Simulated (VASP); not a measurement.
## AlGaN2 (P3m1): formation energy of the defect Ga_i (6-fold void)

Wanted: what the defect Ga_i (6-fold void) costs in AlGaN2 (P3m1) and how the lattice relaxes round it. The start is a computed cell from the Materials Project.

Calculated with VASP 6.6.1; PBEsol; plane waves and PAW (Al, Ga, N), in the first sound run; inputs show where later runs differ.

## Step 1: The host crystal

It takes space group P3m1 (No. 156, trigonal). Conventional cell: a = 3.145 Å, b = 3.145 Å, c = 5.097 Å, α = 90.00°, β = 90.00°, γ = 120.00°. Al has 4 N at 1.89 to 1.90 Å nearest. Nearest to Ga lie 4 N at 1.93 to 1.96 Å. N has 3 Al at 1.90 Å and 1 Ga at 1.96 Å nearest. Nearest to N lie 1 Al at 1.89 Å and 3 Ga at 1.93 Å. Farther neighbours and most contacts between anions are not listed.

Structure file:

```
Al Ga N
1.0
     3.14528    0.00000    0.00000
    -1.57264    2.72389    0.00000
     0.00000    0.00000    5.09689
Al Ga N
1 1 2
Direct
  0.00000 0.00000 0.99926
  0.66667 0.33333 0.49717
  0.66667 0.33333 0.11180
  0.00000 0.00000 0.62816
```

## Step 2: Relaxing the host crystal

The later steps need the crystal at this functional's own lattice; a raised cutoff keeps the stress reliable while the cell changes.

INCAR

```
SYSTEM = AlGaN2
PREC = Accurate
ENCUT = 520
EDIFF = 1E-06
NELM = 120
ISMEAR = 0
SIGMA = 0.05
LREAL = .FALSE.
ALGO = Normal
GGA = PS
NBANDS = 14
LORBIT = 11
LWAVE = .FALSE.
LCHARG = .FALSE.
LASPH = .TRUE.
IBRION = 2
NSW = 40
ISIF = 3
EDIFFG = -0.02
POTIM = 0.4
```

POSCAR

```
AlGaN2
1.0
    3.1452826000      0.0000000000      0.0000000000
   -1.5726413000      2.7238947000      0.0000000000
    0.0000000000      0.0000000000      5.0968937000
Al Ga N
1 1 2
Direct
    0.0000000000      0.0000000000      0.9992637700
    0.6666666700      0.3333333300      0.4971742100
    0.6666666700      0.3333333300      0.1118036400
    0.0000000000      0.0000000000      0.6281583900
```

KPOINTS

```
Automatic mesh
0
Gamma
5 5 3
0 0 0
```

Potentials, in the order of the species: Al, Ga and N (PBE family, release 64).

Command:

```
$ export OMP_NUM_THREADS=5
$ mpirun -np 1 vasp_std
```

Output:

```text
[banner, memory and clock lines left out]
running    1 mpi-ranks, on    1 nodes
 distrk:  each k-point on    1 cores,    1 groups
 distr:  one band on    1 cores,    1 groups
 Offloading initialized ...    1 GPUs detected
 POSCAR found type information on POSCAR AlGaN
 POSCAR found :  3 types and       4 ions
|                                                                             |
|               ----> ADVICE to this user running VASP <----                  |
|                                                                             |
|     You enforced a specific xc type in the INCAR file but a different       |
|     [... a line on the potential file left out ...]
|     I HOPE YOU KNOW WHAT YOU ARE DOING!                                     |
|                                                                             |

 LDA part: xc-table for (Slater+PW92), standard interpolation
 POSCAR, INCAR and KPOINTS ok, starting setup
 FFT: planning ... GRIDC
 FFT: planning ... GRID_SOFT
 FFT: planning ... GRID
 WAVECAR not read
 entering main loop
       N       E                     dE             d eps       ncg     rms          rms(c)
DAV:   1     0.484865416167E+02    0.48487E+02   -0.72199E+03   336   0.986E+02
DAV:   2    -0.289298876192E+02   -0.77416E+02   -0.69593E+02   482   0.201E+02
DAV:   3    -0.328697998691E+02   -0.39399E+01   -0.39192E+01   450   0.475E+01
DAV:   4    -0.329008632893E+02   -0.31063E-01   -0.31059E-01   390   0.476E+00
DAV:   5    -0.329012869093E+02   -0.42362E-03   -0.42357E-03   468   0.547E-01    0.124E+01
DAV:   6    -0.287610270243E+02    0.41403E+01   -0.11071E+01   420   0.247E+01    0.489E+00
DAV:   7    -0.287188280447E+02    0.42199E-01   -0.71432E-01   384   0.616E+00    0.300E+00
DAV:   8    -0.286617728629E+02    0.57055E-01   -0.79286E-02   462   0.255E+00    0.408E-01
DAV:   9    -0.286575337560E+02    0.42391E-02   -0.12057E-02   432   0.856E-01    0.201E-01
DAV:  10    -0.286577833644E+02   -0.24961E-03   -0.13041E-03   402   0.270E-01    0.656E-02
DAV:  11    -0.286577677109E+02    0.15653E-04   -0.82289E-05   450   0.869E-02    0.220E-02
DAV:  12    -0.286577672889E+02    0.42199E-06   -0.14628E-05   426   0.324E-02    0.888E-03
DAV:  13    -0.286577672490E+02    0.39938E-07   -0.99546E-07   264   0.992E-03
   1 F= -.28657767E+02 E0= -.28657767E+02  d E =-.286578E+02
 curvature:   0.00 expect dE= 0.000E+00 dE for cont linesearch  0.000E+00
 trial: gam= 0.00000 g(F)=  0.576E-02 g(S)=  0.316E-01 ort = 0.000E+00 (trialstep = 0.100E+01)
 search vector abs. value=  0.373E-01
 bond charge predicted
       N       E                     dE             d eps       ncg     rms          rms(c)
DAV:   1    -0.287043801838E+02   -0.46613E-01   -0.16374E+00   336   0.107E+01    0.133E+00
DAV:   2    -0.286663646375E+02    0.38016E-01   -0.96021E-02   432   0.256E+00    0.391E-01
DAV:   3    -0.286655895367E+02    0.77510E-03   -0.85995E-03   378   0.686E-01    0.163E-01
DAV:   4    -0.286651426026E+02    0.44693E-03   -0.56935E-04   438   0.198E-01    0.693E-02
DAV:   5    -0.286650431394E+02    0.99463E-04   -0.14416E-04   432   0.932E-02    0.247E-02
DAV:   6    -0.286650424010E+02    0.73847E-06   -0.92388E-06   384   0.259E-02
   2 F= -.28665042E+02 E0= -.28665042E+02  d E =-.727515E-02
[...]
3 F= -.28669219E+02 E0= -.28669219E+02  d E =-.114520E-01
 curvature:  -0.31 expect dE=-0.144E-03 dE for cont linesearch -0.230E-07
 trial: gam= 0.01095 g(F)=  0.398E-03 g(S)=  0.635E-04 ort = 0.524E-04 (trialstep = 0.924E+00)
 search vector abs. value=  0.467E-03
 bond charge predicted
       N       E                     dE             d eps       ncg     rms          rms(c)
DAV:   1    -0.286695006301E+02   -0.28153E-03   -0.55859E-02   336   0.187E+00    0.548E-02
DAV:   2    -0.286694668992E+02    0.33731E-04   -0.65733E-04   462   0.204E-01    0.245E-02
DAV:   3    -0.286694529424E+02    0.13957E-04   -0.40159E-05   402   0.570E-02    0.830E-03
DAV:   4    -0.286694525263E+02    0.41610E-06   -0.70015E-06   444   0.211E-02
   4 F= -.28669453E+02 E0= -.28669453E+02  d E =-.233284E-03
 trial-energy change:   -0.000233  1 .order   -0.000231   -0.000427   -0.000035
 step:   1.0065(harm=  1.0065)  dis= 0.00239  next Energy=   -28.669452 (dE=-0.232E-03)
 reached required accuracy - stopping structural energy minimisation
```

Run time: 40 s. Hardware: 1 × NVIDIA H100 80GB HBM3, 81559 MiB with 1 MPI rank of AMD EPYC 7R13 (Zen 3), card shared with another run, shared host; peak memory 1.7 GiB.

Lines that name or quote the potential files are left out of all logs, and their timing lines are given in words.

Parts of OUTCAR (step 2):

```text
ion  position               nearest neighbor table
   1  0.000  0.000  0.999-   4 1.89   3 1.90   3 1.90   3 1.90   2 3.12   2 3.12   2 3.12   2 3.14
                             2 3.14   2 3.14
   2  0.667  0.333  0.497-   4 1.93   4 1.93   4 1.93   3 1.96   1 3.12   1 3.12   1 3.12   1 3.14
                             1 3.14   1 3.14
   3  0.667  0.333  0.112-   1 1.90   1 1.90   1 1.90   2 1.96
   4  0.000  0.000  0.628-   1 1.89   2 1.93   2 1.93   2 1.93

  LATTYP: Found a hexagonal cell.
 ALAT       =     3.1452826000
 C/A-ratio  =     1.6204883148

 Subroutine GETGRP returns: Found  6 space group operations
 (whereof  6 operations were pure point group operations)

The static configuration has the point symmetry C_3v.

 Found     12 irreducible k-points:

   k-points           NKPTS =     12   k-points in BZ     NKDIM =     12   number of bands    NBANDS=     14

   dimension x,y,z NGX =    24 NGY =   24 NGZ =   40
   dimension x,y,z NGXF=    48 NGYF=   48 NGZF=   80

   ENCUT  =  520.0 eV  38.22 Ry    6.18 a.u.   5.85  5.85  9.48*2*pi/ulx,y,z

   NELECT =      16.0000    total number of electrons

 k-points in reciprocal lattice and weights: Automatic mesh
   0.00000000  0.00000000  0.00000000       0.013
   0.20000000  0.00000000  0.00000000       0.080
   0.40000000  0.00000000  0.00000000       0.080
   0.20000000  0.20000000  0.00000000       0.080
   0.40000000  0.20000000  0.00000000       0.080
   0.00000000  0.00000000  0.33333333       0.027
   0.20000000  0.00000000  0.33333333       0.080
   0.00000000  0.20000000  0.33333333       0.080
   0.40000000  0.00000000  0.33333333       0.080
   0.00000000  0.40000000  0.33333333       0.080
   0.20000000  0.20000000  0.33333333       0.160
   0.40000000  0.20000000  0.33333333       0.160

 average (electrostatic) potential at core
       1 -73.5293       2 -10.9838       3 -62.3091       4 -62.4861

 E-fermi :   4.5400

 k-point     1 :       0.0000    0.0000    0.0000
  band No.  band energies     occupation
    ...
      4       3.2070      2.00000
      5       3.2070      2.00000
      6       4.1573      2.00000
      7       4.2722      2.00000
      8       4.2722      2.00000
      9       7.0174      0.00000
     10       9.6789      0.00000
     11      13.7803      0.00000
     12      14.6780      0.00000
     13      14.6780      0.00000
    ...

 k-point     2 :       0.2000    0.0000    0.0000
  band No.  band energies     occupation
    ...
      4       1.2439      2.00000
      5       2.1996      2.00000
      6       2.6896      2.00000
      7       3.8685      2.00000
      8       3.9697      2.00000
      9       8.7671      0.00000
     10      10.9286      0.00000
     11      12.5789      0.00000
     12      13.0987      0.00000
     13      15.2333      0.00000
    ...

 k-point     3 :       0.4000    0.0000    0.0000
  band No.  band energies     occupation
    ...
      4      -0.1888      2.00000
      5       0.1926      2.00000
      6       1.9896      2.00000
      7       2.6711      2.00000
      8       3.5137      2.00000
      9       9.5859      0.00000
     10      10.1140      0.00000
     11      10.9830      0.00000
     12      13.7181      0.00000
     13      14.8301      0.00000
    ...

  Total       -0.0011687     -0.0011687     -0.0171396     -0.0000000      0.0000000      0.0000000
  in kB       -0.0421276     -0.0421276     -0.6178030     -0.0000000      0.0000000      0.0000000
  external PRESSURE =      -0.2340194 kB  Pullay stress =       0.0000000 kB

  energy-cutoff  :      520.00
  volume of cell :       44.45
      direct lattice vectors                 reciprocal lattice vectors
     3.164586023 -0.000000000 -0.000000000     0.315997098  0.182441005  0.000000000
    -1.582293012  2.740611956  0.000000000     0.000000000  0.364882010  0.000000000
     0.000000000 -0.000000000  5.125021975     0.000000000  0.000000000  0.195121115

 POSITION                                       TOTAL-FORCE (eV/Angst)
 -----------------------------------------------------------------------------------
      1.58229      2.74061      5.12165         0.000000     -0.000000      0.006535
      1.58229      0.91354      2.54793        -0.000000      0.000000     -0.003854
      1.58229      0.91354      0.56365         0.000000      0.000000     -0.006881
     -0.00000     -0.00000      3.22837        -0.000000     -0.000000      0.004201
 -----------------------------------------------------------------------------------
    total drift:                               -0.000011      0.000007      0.001004

  FREE ENERGIE OF THE ION-ELECTRON SYSTEM (eV)
  ---------------------------------------------------
  free  energy   TOTEN  =       -28.6694525263 eV

  energy  without entropy=      -28.6694525263  energy(sigma->0) =      -28.66945253

 reached required accuracy - stopping structural energy minimisation

 total charge
# of ion       s       p       d       tot
------------------------------------------
    1        0.366   0.429   0.000   0.795
    2        1.021   1.446   0.395   2.862
    3        1.216   2.569   0.000   3.786
    4        1.220   2.538   0.000   3.758
--------------------------------------------------
tot          3.823   6.982   0.395  11.200

[... 3 further parts left out ...]
```

CONTCAR:

```
AlGaN2
    1.000000000000000
     3.1645860233157279   -0.0000000000000000   -0.0000000000000000
    -1.5822930116578640    2.7406119561913442    0.0000000000000000
     0.0000000000000000   -0.0000000000000000    5.1250219753352253
  Al              Ga              N
     1     1     2
Direct
     1.0000000000000000    1.0000000000000000    0.9993416620262867
     0.6666666699999979    0.3333333300000021    0.4971542328126546
     0.6666666699999979    0.3333333300000021    0.1099805412393764
     0.0000000000000000    0.0000000000000000    0.6299235739216792
```

The gap is read on the k-mesh alone, so it is an upper bound where the band edges lie off the mesh. The PAW data sets were made with PBE, which is usual practice but a small mismatch for other functionals. The data set Ga keeps the semicore shell frozen, which is cheaper and a little less accurate. The run keeps the 6 symmetry operations of its start, so it cannot find a distortion of lower symmetry.

Step by step:

| step | energy less that of the first step (eV) | largest force (eV/Å) | pressure (GPa) | volume (Å³) |
| --- | --- | --- | --- | --- |
| 1 | 0.0000 | 0.2832 | 3.82 | 43.67 |
| 2 | -0.0073 | 0.0698 | -2.50 | 45.00 |
| 3 | -0.0115 | 0.0814 | -0.16 | 44.49 |
| 4 | -0.0117 | 0.0069 | -0.02 | 44.45 |

| conventional cell, symmetrised | before | after | change |
| --- | --- | --- | --- |
| a (Å) | 3.145 | 3.165 | +0.6 % |
| b (Å) | 3.145 | 3.165 | +0.6 % |
| c (Å) | 5.097 | 5.125 | +0.6 % |
| volume (Å³/atom) | 10.92 | 11.11 | +1.8 % |

Final coordinates:

```xyz
4
Lattice="3.1646 0.0000 0.0000 -1.5823 2.7406 0.0000 0.0000 0.0000 5.1250" Properties=species:S:1:pos:R:3 pbc="T T T"
Al    0.0000    0.0000    5.1216
Ga    1.5823    0.9135    2.5479
N     1.5823    0.9135    0.5637
N     0.0000    0.0000    3.2284
```

A gap read on the k-mesh alone can miss the band edges.

This step gave:

```
electronic cycles                               : 29
electrons                                       : 16
free energy (TOTEN)                             : -28.67 eV
Fermi energy                                    : 4.54 eV
labelled metallic, from the levels on this mesh : no
gap on the k-mesh                               : 2.745 eV
least direct gap on the k-mesh                  : 2.745 eV
```

The run ended after 4 ionic steps, 0.012 eV below its first step, once forces and stress met EDIFFG = -0.02.

[end of part 1 of 8]

[Lines on the potential files, build, host, timing and source positions are cut from VASP's logs without a mark.]

[Logs are printed without paths, hosts, clocks, repeated set-up lines and the standing remarks that a program may print on its own settings, such as how far it seeks lower states.]

[Hosts, paths, dates, database ids (printed as entryN), source tags and the programs' standing remarks are cut or masked in the printed files.]

[In band tables of VASP the shares of atoms and orbitals are scaled to a sum of 1 inside the atoms' spheres.]

[Runs that stopped without an error message from VASP are left out.]
